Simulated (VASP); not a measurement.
# CsGeI3 (R3m) in VASP: single point with HSE06

Aim: the single point of CsGeI3 with HSE06.

Program: VASP 6.6.1. These are calculated values, not measurements. Logs are shortened: lines on timing, memory, paths and dates and some standing lists are left out, and cuts for length are marked.

**1. The structure**

Symmetry: R3m, No. 160, trigonal system. The conventional cell has a = 8.417 Å, b = 8.417 Å, c = 10.685 Å, α = 90.00°, β = 90.00°, γ = 120.00°. I (site symmetry m) is surrounded by 1 Ge at 2.77 Å. Cs (site symmetry 3m) has 12 I at 4.21 to 4.34 Å as nearest neighbours. Ge (site symmetry 3m) has 3 I at 2.77 Å as nearest neighbours.

**2. Single point, HSE06**

POSCAR

```
CsGeI3
1.0
    4.2086289100      2.4298484900      3.5615891000
   -4.2086289100      2.4298484900      3.5615891000
    0.0000000000     -4.8597070500      3.5615891000
I Cs Ge
3 1 1
Direct
    0.5069300000      0.9987400000      0.5069300000
    0.5069300000      0.5069300000      0.9987400000
    0.9987400000      0.5069300000      0.5069300000
    0.0100000000      0.0100000000      0.0100000000
    0.5394300000      0.5394300000      0.5394300000
```

INCAR.step1

```
  ALGO = Normal
  EDIFF = 1E-5
  ENCUT = 520
  GGA = PE
  ISIF = 2
  ISMEAR = -1
  LASPH = True
  LCHARG = False
  LREAL = False
  LWAVE = True
  NBANDS = 30
  NELM = 100
  PREC = Accurate
  SIGMA = 0.1
```

INCAR.step2

```
  ALGO = Normal
  EDIFF = 1E-7
  ENCUT = 520
  GGA = PE
  HFSCREEN = 0.2079
  ISIF = 2
  ISMEAR = -1
  ISTART = 1
  LASPH = True
  LCHARG = False
  LHFCALC = True
  LREAL = False
  LWAVE = False
  NBANDS = 30
  NELM = 100
  PREC = Accurate
  PRECFOCK = Fast
  SIGMA = 0.1
```

KPOINTS

```
k-points
0
Gamma
  1 1 1
```

Potentials or basis: VASP PAW PBE potentials, release 64 (I, Cs_sv, Ge_d).

Launch:

```sh
$ cat potpaw_PBE.64/I/POTCAR potpaw_PBE.64/Cs_sv/POTCAR potpaw_PBE.64/Ge_d/POTCAR > POTCAR
$ cp INCAR.step1 INCAR
$ mpirun -np 1 vasp_gam > vasp.out
$ cp INCAR.step2 INCAR
$ mpirun -np 1 vasp_gam > vasp.out
```

OUTCAR:

```text
EDIFF = 1E-7
   ENCUT = 520
   GGA = PE
   HFSCREEN = 0.2079
   ISIF = 2
   ISMEAR = -1
   ISTART = 1
   LASPH = True
   LHFCALC = True
   LREAL = False
   NELM = 100
   PREC = Accurate
   PRECFOCK = Fast

 ion  position               nearest neighbor table
   1  0.507  0.999  0.507-   5 2.77
   2  0.507  0.507  0.999-   5 2.77
   3  0.999  0.507  0.507-   5 2.77
   4  0.010  0.010  0.010-
   5  0.539  0.539  0.539-   1 2.77   3 2.77   2 2.77

  LATTYP: Found a trigonal (rhomboedric) cell.
 ALAT       =     6.0250840578
 COS(alpha) =     0.0241455579

  Lattice vectors:

 A1 = (   4.2086289100,   2.4298484900,   3.5615891000)
 A2 = (  -4.2086289100,   2.4298484900,   3.5615891000)
 A3 = (   0.0000000000,  -4.8597070500,   3.5615891000)

Analysis of symmetry for initial positions (statically):
=====================================================================
 Subroutine PRICEL returns:
 Original cell was already a primitive cell.

 Routine SETGRP: Setting up the symmetry group for a
 trigonal (rhombohedral) supercell.

 Subroutine GETGRP returns: Found  6 space group operations
 (whereof  6 operations were pure point group operations)
 out of a pool of 12 trial point group operations.

The static configuration has the point symmetry C_3v.

Analysis of symmetry for dynamics (positions and initial velocities):
=====================================================================
 Subroutine PRICEL returns:
 Original cell was already a primitive cell.

 Routine SETGRP: Setting up the symmetry group for a
 trigonal (rhombohedral) supercell.

 Subroutine GETGRP returns: Found  6 space group operations
 (whereof  6 operations were pure point group operations)
 out of a pool of 12 trial point group operations.

The dynamic configuration has the point symmetry C_3v.

 Subroutine INISYM returns: Found  6 space group operations
 (whereof  6 operations are pure point group operations),
 and found     1 'primitive' translations

----------------------------------------------------------------------------------------

                                     Primitive cell

  volume of cell :     218.5322

  direct lattice vectors                    reciprocal lattice vectors
     4.208628910  2.429848490  3.561589100     0.118803537  0.068591288  0.093591247
    -4.208628910  2.429848490  3.561589100    -0.118803537  0.068591288  0.093591247
     0.000000000 -4.859707050  3.561589100     0.000000000 -0.137182575  0.093591053

  length of vectors
     6.025084058  6.025084058  6.025086682     0.166067355  0.166067355  0.166067288

  position of ions in fractional coordinates (direct lattice)
     0.506930000  0.998740000  0.506930000
     0.506930000  0.506930000  0.998740000
     0.998740000  0.506930000  0.506930000
     0.010000000  0.010000000  0.010000000
     0.539430000  0.539430000  0.539430000

  ion indices of the primitive-cell ions
   primitive index   ion index
                 1           1
                 2           2
                 3           3
                 4           4
                 5           5

----------------------------------------------------------------------------------------

 KPOINTS: k-points

Automatic generation of k-mesh.
 Grid dimensions read from file:
 generate k-points for:    1    1    1

 Generating k-lattice:

  Cartesian coordinates                     Fractional coordinates (reciprocal lattice)
     0.118803537  0.068591288  0.093591247     1.000000000  0.000000000  0.000000000
    -0.118803537  0.068591288  0.093591247     0.000000000  1.000000000  0.000000000
     0.000000000 -0.137182575  0.093591053     0.000000000  0.000000000  1.000000000

  Length of vectors
     0.166067355  0.166067355  0.166067288

  Shift w.r.t. Gamma in fractional coordinates (k-lattice)
     0.000000000  0.000000000  0.000000000

 Subroutine IBZKPT returns following result:
 ===========================================

 Found      1 irreducible k-points:

 Following reciprocal coordinates:
            Coordinates               Weight
  0.000000  0.000000  0.000000      1.000000
   k-points           NKPTS =      1   k-points in BZ     NKDIM =      1   number of bands    NBANDS=     30
   number of dos      NEDOS =    301   number of ions     NIONS =      5
   total plane-waves  NPLWV = 110592
   dimension x,y,z NGX =    48 NGY =   48 NGZ =   48
   dimension x,y,z NGXF=    96 NGYF=   96 NGZF=   96
   ions per type =               3   1   1
   NGX,Y,Z   is equivalent  to a cutoff of  13.24, 13.24, 13.24 a.u.
   NGXF,Y,Z  is equivalent  to a cutoff of  26.49, 26.49, 26.49 a.u.
 SYSTEM =  unknown system
   PREC   = accura    normal or accurate (medium, high low for compatibility)
   ISTART =      1    job   : 0-new  1-cont  2-samecut
   ICHARG =      0    charge: 1-file 2-atom 10-const
   ISPIN  =      1    spin polarized calculation?
   LNONCOLLINEAR =      F non collinear calculations
   LSORBIT =      F    spin-orbit coupling
   LASPH  =      T    aspherical Exc in radial PAW
   ENCUT  =  520.0 eV  38.22 Ry    6.18 a.u.  11.20 11.20 11.20*2*pi/ulx,y,z
   NELM   =    100;   NELMIN=  2; NELMDL=  0     # of ELM steps
   EDIFF  = 0.1E-06   stopping-criterion for ELM
   LREAL  =      F    real-space projection
   EDIFFG = 0.1E-05   stopping-criterion for IOM
   NSW    =      0    number of steps for IOM
   IBRION =     -1    ionic relax: 0-MD 1-quasi-New 2-CG
   NFREE  =      0    steps in history (QN), initial steepest desc. (CG)
   ISIF   =      2    stress and relaxation
   ISYM   =      3    0-nonsym 1-usesym 2-fastsym
   POTIM  = 0.5000    time-step for ionic-motion
   TEBEG  =    0.0;   TEEND  =   0.0 temperature during run
   PSTRESS=    0.0 pullay stress
   NELECT =      44.0000    total number of electrons
   NUPDOWN=      -1.0000    fix difference up-down
   EMIN   =  10.00;   EMAX   =-10.00  energy-range for DOS
   EFERMI =   0.00;   METHOD = LEGACY
   ISMEAR =    -1;   SIGMA  =   0.10  broadening in eV -4-tet -1-fermi 0-gaus
   EFERMI_NEDOS =   21; number of points for ismear=-14 and -15
   IALGO  =     38    algorithm
   IMIX   =      1    mixing-type and parameters
     AMIX     =   0.40;   BMIX     =  1.00
     AMIX_MAG =   1.60;   BMIX_MAG =  1.00
  volume/ion in A,a.u.               =      43.71       294.95
  Fermi-wavevector in a.u.,A,eV,Ry     =   0.959520  1.813229 12.526585  0.920678
  Thomas-Fermi vector in A             =   2.088723
   LORBIT       =      0    0 simple, 1 ext, 2 COOP (PROOUT), +10 PAW based schemes
   GGA     = PE    functional components
   LHFCALC =     T    Hartree Fock is set to
   PRECFOCK=fast      Normal, Fast or Accurate (Low or Medium for compatibility)
   ENCUT4O =  -1.0   cutoff for four orbital integrals eV
   NKREDX  =     1    reduce k-point grid by
   NKREDY  =     1    reduce k-point grid by
   NKREDZ  =     1    reduce k-point grid by
   AEXX    =    0.2500 exact exchange contribution
   HFSCREEN=    0.2079 screening length (either q_TF or 0.3 A-1)
   HFSCREENC=   0.2079 screening length for correlation (either q_TF or 0.3 A-1)
   ENCUTFOCK=  -1.0 apply spherical cutoff to Coloumb kernel
   IVDW    =     0    specifies the selected vdW correction
   LEPSILON=     F    determine dielectric tensor
   LRPA    =     F    only Hartree local field effects (RPA)
 non-spin polarized calculation
  energy-cutoff  :      520.00
  volume of cell :      218.53
 maximum number of plane-waves:      2944
 NGX is ok and might be reduce to    48
  NGX = 24; NGY = 24; NGZ = 24

 number of electron      43.9999992 magnetization

 Free energy of the ion-electron system (eV)
  ---------------------------------------------------
  ext. energy  EPLUGINS =         0.00000000
  ---------------------------------------------------
  free energy    TOTEN  =       -20.15561339 eV

  energy without entropy =      -20.15561339  energy(sigma->0) =      -20.15561339

 E-fermi :   2.7103     XC(G=0):  -6.4603

 val. band max:        0.1268563311   @ k =   0.0000   0.0000   0.0000
 cond. band min:       5.7001983180   @ k =   0.0000   0.0000   0.0000
 fundamental gap:      5.5733419869
 Fermi energy:         2.7103188394

 k-point     1 :       0.0000    0.0000    0.0000
  band No.  band energies     occupation
      1     -25.8280      2.00000
      2     -25.8280      2.00000
      3     -25.8158      2.00000
      4     -25.8155      2.00000
      5     -25.8155      2.00000
      6     -21.5638      2.00000
[... 22 lines left out ...]
     29       8.1027      0.00000
     30       8.2544      0.00000

------------------------ aborting loop because EDIFF is reached ----------------------------------------

  FORCE on cell =-STRESS in cart. coord.  units (eV):
  Direction    XX          YY          ZZ          XY          YZ          ZX
  --------------------------------------------------------------------------------------
  -------------------------------------------------------------------------------------
  Total       -0.3685453     -0.3685449     -2.3719199     -0.0000000      0.0000022      0.0000000
  in kB       -2.7020037     -2.7020011    -17.3898210     -0.0000000      0.0000164      0.0000000
  external PRESSURE =      -7.5979419 kB  Pullay stress =       0.0000000 kB

 VOLUME and BASIS-vectors are now :
 -----------------------------------------------------------------------------
  energy-cutoff  :      520.00
  volume of cell :      218.53
      direct lattice vectors                 reciprocal lattice vectors
     4.208628910  2.429848490  3.561589100     0.118803537  0.068591288  0.093591247
    -4.208628910  2.429848490  3.561589100    -0.118803537  0.068591288  0.093591247
     0.000000000 -4.859707050  3.561589100     0.000000000 -0.137182575  0.093591053

 POSITION                                       TOTAL-FORCE (eV/Angst)
 -----------------------------------------------------------------------------------
     -2.06985      1.19502      7.16805        -0.244998      0.141449      0.656324
      0.00000     -2.39006      7.16805        -0.000000     -0.282900      0.656324
      2.06985      1.19502      7.16805         0.244998      0.141449      0.656324
      0.00000     -0.00000      0.10685        -0.000000     -0.000000      0.064046
      0.00000     -0.00001      5.76368        -0.000000      0.000002     -2.033018
 -----------------------------------------------------------------------------------
    total drift:                               -0.000006     -0.000003     -0.001738

  FREE ENERGIE OF THE ION-ELECTRON SYSTEM (eV)
  ---------------------------------------------------
  free  energy   TOTEN  =       -20.1556133867 eV

  energy  without entropy=      -20.1556133866  energy(sigma->0) =      -20.15561339
```

Run time: 44 s. Hardware: 1 thread of AMD EPYC 9R45 (Zen 5), shared host; peak memory 0.38 GiB.

Results:

| Quantity | Value |
| --- | --- |
| Free energy | -20.1556 eV |
| Pressure | -0.8 GPa |
| Largest force | 2.033 eV/Å |
| Band gap on the k mesh | 5.57 eV, direct |

Forces on the atoms (eV/Å):
```
I   -0.245  0.141  0.656
I    0.000 -0.283  0.656
I    0.245  0.141  0.656
Cs   0.000  0.000  0.064
Ge   0.000  0.000 -2.033
```

Stress tensor (GPa, compression positive):
```
-0.27  0.00  0.00
 0.00 -0.27  0.00
 0.00  0.00 -1.74
```

Levels at points of the mesh, in eV from the valence-band top:
| k point | band 18 | band 19 | band 20 | band 21 | band 22 | band 23 | band 24 | band 25 | band 26 | band 27 |
| --- | --- | --- | --- | --- | --- | --- | --- | --- | --- | --- |
| (0.00, 0.00, 0.00) | -0.35 | -0.20 | 0.00 | 0.00 | 0.00 | 5.57 | 6.24 | 6.24 | 6.24 | 6.57 |

Caveat: the k mesh is coarse (spacing up to 1.04 Å⁻¹), so the values aren't converged, least of all with exact exchange; the PAW data sets were made with another functional, which shifts forces and pressure a little; spin-orbit coupling is left out, which moves the levels of the heavy elements; an odd mesh through Γ misses points on the zone boundary, where band edges often lie.
